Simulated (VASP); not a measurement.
# ZrPbO3 (P1) in VASP: single point with LDA

Aim: the single point of ZrPbO3 with LDA.

All numbers are computed with VASP 6.6.1; they aren't measurements. Logs are shortened: lines on timing, memory, paths and dates and some standing lists are left out, and cuts for length are marked.

## (1) The cell of the first run

The typed cell holds 5 atoms: a = 4.137 Å, b = 4.137 Å, c = 4.134 Å, α = 90.50°, β = 90.50°, γ = 89.47°.

## (2) Single point, LDA

The input, INCAR:

```
PREC = Accurate
ENCUT = 600
EDIFF = 1E-6
ISMEAR = 0
SIGMA = 0.05
LREAL = F
LASPH = T
NELM = 120
ALGO = Normal
ISIF = 2
LWAVE = F
LCHARG = T
LELF = T
LVHAR = T
NBANDS = 30
GGA_COMPAT = F
```

The input, KPOINTS:

```
regular mesh
0
Gamma
  6 6 6
```

The input, POSCAR:

```
ZrPbO3
1.0
    4.1369629681      0.0197187565     -0.0204027572
    0.0181651073      4.1364713771     -0.0194513108
   -0.0157138882     -0.0162170851      4.1337809904
Zr Pb O
1 1 3
Direct
   -0.0111024657     -0.0110326283      0.0107647181
    0.4385927104      0.4387631955      0.5608669426
    0.5052931672      0.0334317299     -0.0331968979
    0.0336694972      0.0335654745      0.4947759779
    0.0335470910      0.5052722283     -0.0332107408
```

Potentials or basis: VASP PAW LDA potentials, release 64 (Zr_sv, Pb_d, O).

Run with:

```console
$ cat potpaw_LDA.64/Zr_sv/POTCAR potpaw_LDA.64/Pb_d/POTCAR potpaw_LDA.64/O/POTCAR > POTCAR
$ mpirun -np 1 vasp_std > vasp.out
```

OUTCAR:

```text
PREC = Accurate
   ENCUT = 600
   EDIFF = 1E-6
   ISMEAR = 0
   LREAL = F
   LASPH = T
   NELM = 120
   ISIF = 2

 ion  position               nearest neighbor table
   1  0.989  0.989  0.011-   3 2.01   5 2.01   4 2.01   4 2.15   5 2.15   3 2.16   2 3.25   2 3.47
                             2 3.47   2 3.47   2 3.71   2 3.71   2 3.71   2 3.98
   2  0.439  0.439  0.561-   4 2.39   5 2.39   3 2.39   5 2.97   3 2.97   4 2.98   4 2.98   3 2.98
                             5 2.98   1 3.25   1 3.47   1 3.47   1 3.47   1 3.71   1 3.71   1 3.71
   3  0.505  0.033  0.967-   1 2.01   1 2.16   2 2.39   2 2.97   2 2.98
   4  0.034  0.034  0.495-   1 2.01   1 2.15   2 2.39   2 2.98   2 2.98
   5  0.034  0.505  0.967-   1 2.01   1 2.15   2 2.39   2 2.97   2 2.98

  LATTYP: Found a triclinic cell.
 ALAT       =     4.1370602729
 B/A-ratio  =     1.4076212251
 C/A-ratio  =     1.7267899268
 COS(alpha) =     0.0000545714
 COS(beta)  =     0.5793610864
 COS(gamma) =     0.7038970303

  Lattice vectors:

 A1 = (  -4.1369629681,  -0.0197187565,   0.0204027572)
 A2 = (  -4.1187978608,   4.1167526206,   0.0009514464)
 A3 = (  -4.1394141872,  -4.1399730485,  -4.0939269224)

Analysis of symmetry for initial positions (statically):
=====================================================================
 Subroutine PRICEL returns:
 Original cell was already a primitive cell.

 Routine SETGRP: Setting up the symmetry group for a
 triclinic supercell.

 Subroutine GETGRP returns: Found  1 space group operations
 (whereof  1 operations were pure point group operations)
 out of a pool of  2 trial point group operations.

The static configuration has the point symmetry C_1 .

Analysis of symmetry for dynamics (positions and initial velocities):
=====================================================================
 Subroutine PRICEL returns:
 Original cell was already a primitive cell.

 Routine SETGRP: Setting up the symmetry group for a
 triclinic supercell.

 Subroutine GETGRP returns: Found  1 space group operations
 (whereof  1 operations were pure point group operations)
 out of a pool of  2 trial point group operations.

The dynamic configuration has the point symmetry C_1 .

 Subroutine INISYM returns: Found  1 space group operations
 (whereof  1 operations are pure point group operations),
 and found     1 'primitive' translations

----------------------------------------------------------------------------------------

                                     Primitive cell

  volume of cell :      70.7349

  direct lattice vectors                    reciprocal lattice vectors
     4.136962968  0.019718757 -0.020402757     0.241732768 -0.001057256  0.000914760
     0.018165107  4.136471377 -0.019451311    -0.001147695  0.241761424  0.000944083
    -0.015713888 -0.016217085  4.133780990     0.001187700  0.001132379  0.241918241

  length of vectors
     4.137060273  4.136556996  4.133842667     0.241736811  0.241765992  0.241923807

  position of ions in fractional coordinates (direct lattice)
     0.988897534  0.988967372  0.010764718
     0.438592710  0.438763196  0.560866943
     0.505293167  0.033431730  0.966803102
     0.033669497  0.033565475  0.494775978
     0.033547091  0.505272228  0.966789259

  ion indices of the primitive-cell ions
   primitive index   ion index
                 1           1
                 2           2
                 3           3
                 4           4
                 5           5

----------------------------------------------------------------------------------------

 KPOINTS: regular mesh

Automatic generation of k-mesh.
 Grid dimensions read from file:
 generate k-points for:    6    6    6

 Generating k-lattice:

  Cartesian coordinates                     Fractional coordinates (reciprocal lattice)
     0.040288795 -0.000176209  0.000152460     0.166666667 -0.000000000 -0.000000000
    -0.000191283  0.040293571  0.000157347    -0.000000000  0.166666667 -0.000000000
     0.000197950  0.000188730  0.040319707     0.000000000  0.000000000  0.166666667

  Length of vectors
     0.040289469  0.040294332  0.040320635

  Shift w.r.t. Gamma in fractional coordinates (k-lattice)
     0.000000000  0.000000000  0.000000000

 Subroutine IBZKPT returns following result:
 ===========================================

 Found    112 irreducible k-points:

 Following reciprocal coordinates:
            Coordinates               Weight
  0.000000  0.000000  0.000000      1.000000
  0.166667  0.000000  0.000000      2.000000
  0.333333  0.000000  0.000000      2.000000
  0.500000 -0.000000  0.000000      1.000000
 -0.000000  0.166667  0.000000      2.000000
  0.166667  0.166667  0.000000      2.000000
[... 16 lines left out ...]
  0.333333  0.000000  0.166667      2.000000
  0.500000  0.000000  0.166667      2.000000
 [... further k-points ...]
   k-points           NKPTS =    112   k-points in BZ     NKDIM =    112   number of bands    NBANDS=     30
   number of dos      NEDOS =    301   number of ions     NIONS =      5
   total plane-waves  NPLWV =  46656
   dimension x,y,z NGX =    36 NGY =   36 NGZ =   36
   dimension x,y,z NGXF=    72 NGYF=   72 NGZF=   72
   ions per type =               1   1   3
   NGX,Y,Z   is equivalent  to a cutoff of  14.47, 14.47, 14.48 a.u.
   NGXF,Y,Z  is equivalent  to a cutoff of  28.93, 28.94, 28.96 a.u.
 SYSTEM =  unknown system
   PREC   = accura    normal or accurate (medium, high low for compatibility)
   ISTART =      0    job   : 0-new  1-cont  2-samecut
   ICHARG =      2    charge: 1-file 2-atom 10-const
   ISPIN  =      1    spin polarized calculation?
   LNONCOLLINEAR =      F non collinear calculations
   LSORBIT =      F    spin-orbit coupling
   LASPH  =      T    aspherical Exc in radial PAW
   ENCUT  =  600.0 eV  44.10 Ry    6.64 a.u.   8.26  8.26  8.26*2*pi/ulx,y,z
   NELM   =    120;   NELMIN=  2; NELMDL= -5     # of ELM steps
   EDIFF  = 0.1E-05   stopping-criterion for ELM
   LREAL  =      F    real-space projection
   EDIFFG = 0.1E-04   stopping-criterion for IOM
   NSW    =      0    number of steps for IOM
   IBRION =     -1    ionic relax: 0-MD 1-quasi-New 2-CG
   NFREE  =      0    steps in history (QN), initial steepest desc. (CG)
   ISIF   =      2    stress and relaxation
   ISYM   =      2    0-nonsym 1-usesym 2-fastsym
   POTIM  = 0.5000    time-step for ionic-motion
   TEBEG  =    0.0;   TEEND  =   0.0 temperature during run
   PSTRESS=    0.0 pullay stress
   NELECT =      44.0000    total number of electrons
   NUPDOWN=      -1.0000    fix difference up-down
   EMIN   =  10.00;   EMAX   =-10.00  energy-range for DOS
   EFERMI =   0.00;   METHOD = LEGACY
   ISMEAR =     0;   SIGMA  =   0.05  broadening in eV -4-tet -1-fermi 0-gaus
   EFERMI_NEDOS =   21; number of points for ismear=-14 and -15
   IALGO  =     38    algorithm
   IMIX   =      4    mixing-type and parameters
     AMIX     =   0.40;   BMIX     =  1.00
     AMIX_MAG =   1.60;   BMIX_MAG =  1.00
  volume/ion in A,a.u.               =      14.15        95.47
  Fermi-wavevector in a.u.,A,eV,Ry     =   1.397487  2.640867 26.571764  1.952970
  Thomas-Fermi vector in A             =   2.520738
   LORBIT       =      0    0 simple, 1 ext, 2 COOP (PROOUT), +10 PAW based schemes
   GGA     = CA    functional components
   LHFCALC =     F    Hartree Fock is set to
   AEXX    =    0.0000 exact exchange contribution
   IVDW    =     0    specifies the selected vdW correction
   LEPSILON=     F    determine dielectric tensor
   LRPA    =     F    only Hartree local field effects (RPA)
 non-spin polarized calculation
 Gauss-broadening in eV      SIGMA  =   0.05
  energy-cutoff  :      600.00
  volume of cell :       70.73
 maximum number of plane-waves:      2380
 NGX is ok and might be reduce to    36
   NGX = 17   NGY = 17   NGZ = 17

 number of electron      44.0000001 magnetization

 Free energy of the ion-electron system (eV)
  ---------------------------------------------------
  ext. energy  EPLUGINS =         0.00000000
  ---------------------------------------------------
  free energy    TOTEN  =       -43.43629157 eV

  energy without entropy =      -43.43629157  energy(sigma->0) =      -43.43629157

 E-fermi :   5.6484     XC(G=0): -11.4447

 val. band max:        5.3472049870   @ k =   0.0000   0.0000   0.5000
 cond. band min:       8.3347326636   @ k =   0.5000  -0.0000   0.0000
 fundamental gap:      2.9875276766
 Fermi energy:         5.6484421114

 k-point     1 :       0.0000    0.0000    0.0000
  band No.  band energies     occupation
      1     -41.5273      2.00000
      2     -19.9108      2.00000
      3     -19.9106      2.00000
      4     -19.8895      2.00000
      5     -11.7052      2.00000
      6     -11.0843      2.00000
[... 22 lines left out ...]
     29      13.0844      0.00000
     30      13.0914      0.00000

 k-point     2 :       0.1667    0.0000    0.0000
  band No.  band energies     occupation
      1     -41.5263      2.00000
      2     -19.9795      2.00000
      3     -19.9090      2.00000
      4     -19.8911      2.00000
      5     -11.5914      2.00000
      6     -11.0824      2.00000
[... 22 lines left out ...]
     29      13.0682      0.00000
     30      13.7936      0.00000

 k-point     3 :       0.3333    0.0000    0.0000
  band No.  band energies     occupation
      1     -41.5243      2.00000
      2     -20.1166      2.00000
      3     -19.9055      2.00000
      4     -19.8879      2.00000
      5     -11.4373      2.00000
      6     -11.0807      2.00000
[... 22 lines left out ...]
     29      13.0419      0.00000
     30      14.7283      0.00000

 k-point     4 :       0.5000   -0.0000    0.0000
  band No.  band energies     occupation
      1     -41.5232      2.00000
      2     -20.1823      2.00000
      3     -19.9038      2.00000
      4     -19.8861      2.00000
      5     -11.3827      2.00000
      6     -11.0801      2.00000
[... 616 lines left out ...]
     29      13.3727      0.00000
     30      14.2953      0.00000

 k-point    23 :       0.3333    0.0000    0.1667
  band No.  band energies     occupation
      1     -41.5232      2.00000
      2     -20.1157      2.00000
      3     -19.9697      2.00000
      4     -19.8920      2.00000
      5     -11.3444      2.00000
      6     -10.9615      2.00000
[... 22 lines left out ...]
     29      13.4493      0.00000
     30      15.1460      0.00000

 k-point    24 :       0.5000    0.0000    0.1667
  band No.  band energies     occupation
      1     -41.5222      2.00000
      2     -20.1794      2.00000
      3     -19.9690      2.00000
      4     -19.8903      2.00000
      5     -11.3073      2.00000
      6     -10.9592      2.00000
[... 22 lines left out ...]
     29      13.4411      0.00000
     30      15.2830      0.00000

 [... further k-points ...]

------------------------ aborting loop because EDIFF is reached ----------------------------------------

  FORCE on cell =-STRESS in cart. coord.  units (eV):
  Direction    XX          YY          ZZ          XY          YZ          ZX
  --------------------------------------------------------------------------------------
  -------------------------------------------------------------------------------------
  Total        0.1696386      0.1708137      0.1963710     -0.0030808     -0.0054950     -0.0045660
  in kB        3.8423877      3.8690048      4.4478898     -0.0697824     -0.1244645     -0.1034230
  external PRESSURE =       4.0530941 kB  Pullay stress =       0.0000000 kB

 VOLUME and BASIS-vectors are now :
 -----------------------------------------------------------------------------
  energy-cutoff  :      600.00
  volume of cell :       70.73
      direct lattice vectors                 reciprocal lattice vectors
     4.136962968  0.019718757 -0.020402757     0.241732768 -0.001057256  0.000914760
     0.018165107  4.136471377 -0.019451311    -0.001147695  0.241761424  0.000944083
    -0.015713888 -0.016217085  4.133780990     0.001187700  0.001132379  0.241918241

 POSITION                                       TOTAL-FORCE (eV/Angst)
 -----------------------------------------------------------------------------------
      4.10883      4.11016      0.00509         0.008997      0.008354     -0.006763
      1.81360      1.81448      2.30102         0.025601      0.024902     -0.025352
      2.07579      0.13257      3.98559        -0.033449      0.000409     -0.000452
      0.13212      0.13148      2.04396        -0.000892     -0.000627      0.032613
      0.13277      2.07503      3.98598        -0.000257     -0.033037     -0.000046
 -----------------------------------------------------------------------------------
    total drift:                               -0.000196     -0.000210      0.000208

  FREE ENERGIE OF THE ION-ELECTRON SYSTEM (eV)
  ---------------------------------------------------
  free  energy   TOTEN  =       -43.4362915654 eV

  energy  without entropy=      -43.4362915654  energy(sigma->0) =      -43.43629157
```

Run time: 5.7 min. Hardware: 1 thread of Oxide Virtual Turin-like, shared host; peak memory 0.35 GiB.

What came out:

* Free energy: -43.4363 eV
* Pressure: 0.4 GPa
* Largest force: 0.044 eV/Å
* Band gap on the k mesh: 2.99 eV

Forces in eV/Å, atoms in the order of the input:
```
Zr   0.009  0.008 -0.007
Pb   0.026  0.025 -0.025
O   -0.033  0.000  0.000
O   -0.001 -0.001  0.033
O    0.000 -0.033  0.000
```

Caveat: spin-orbit coupling is left out, which moves the levels of the heavy elements. A k mesh can miss the band edges.
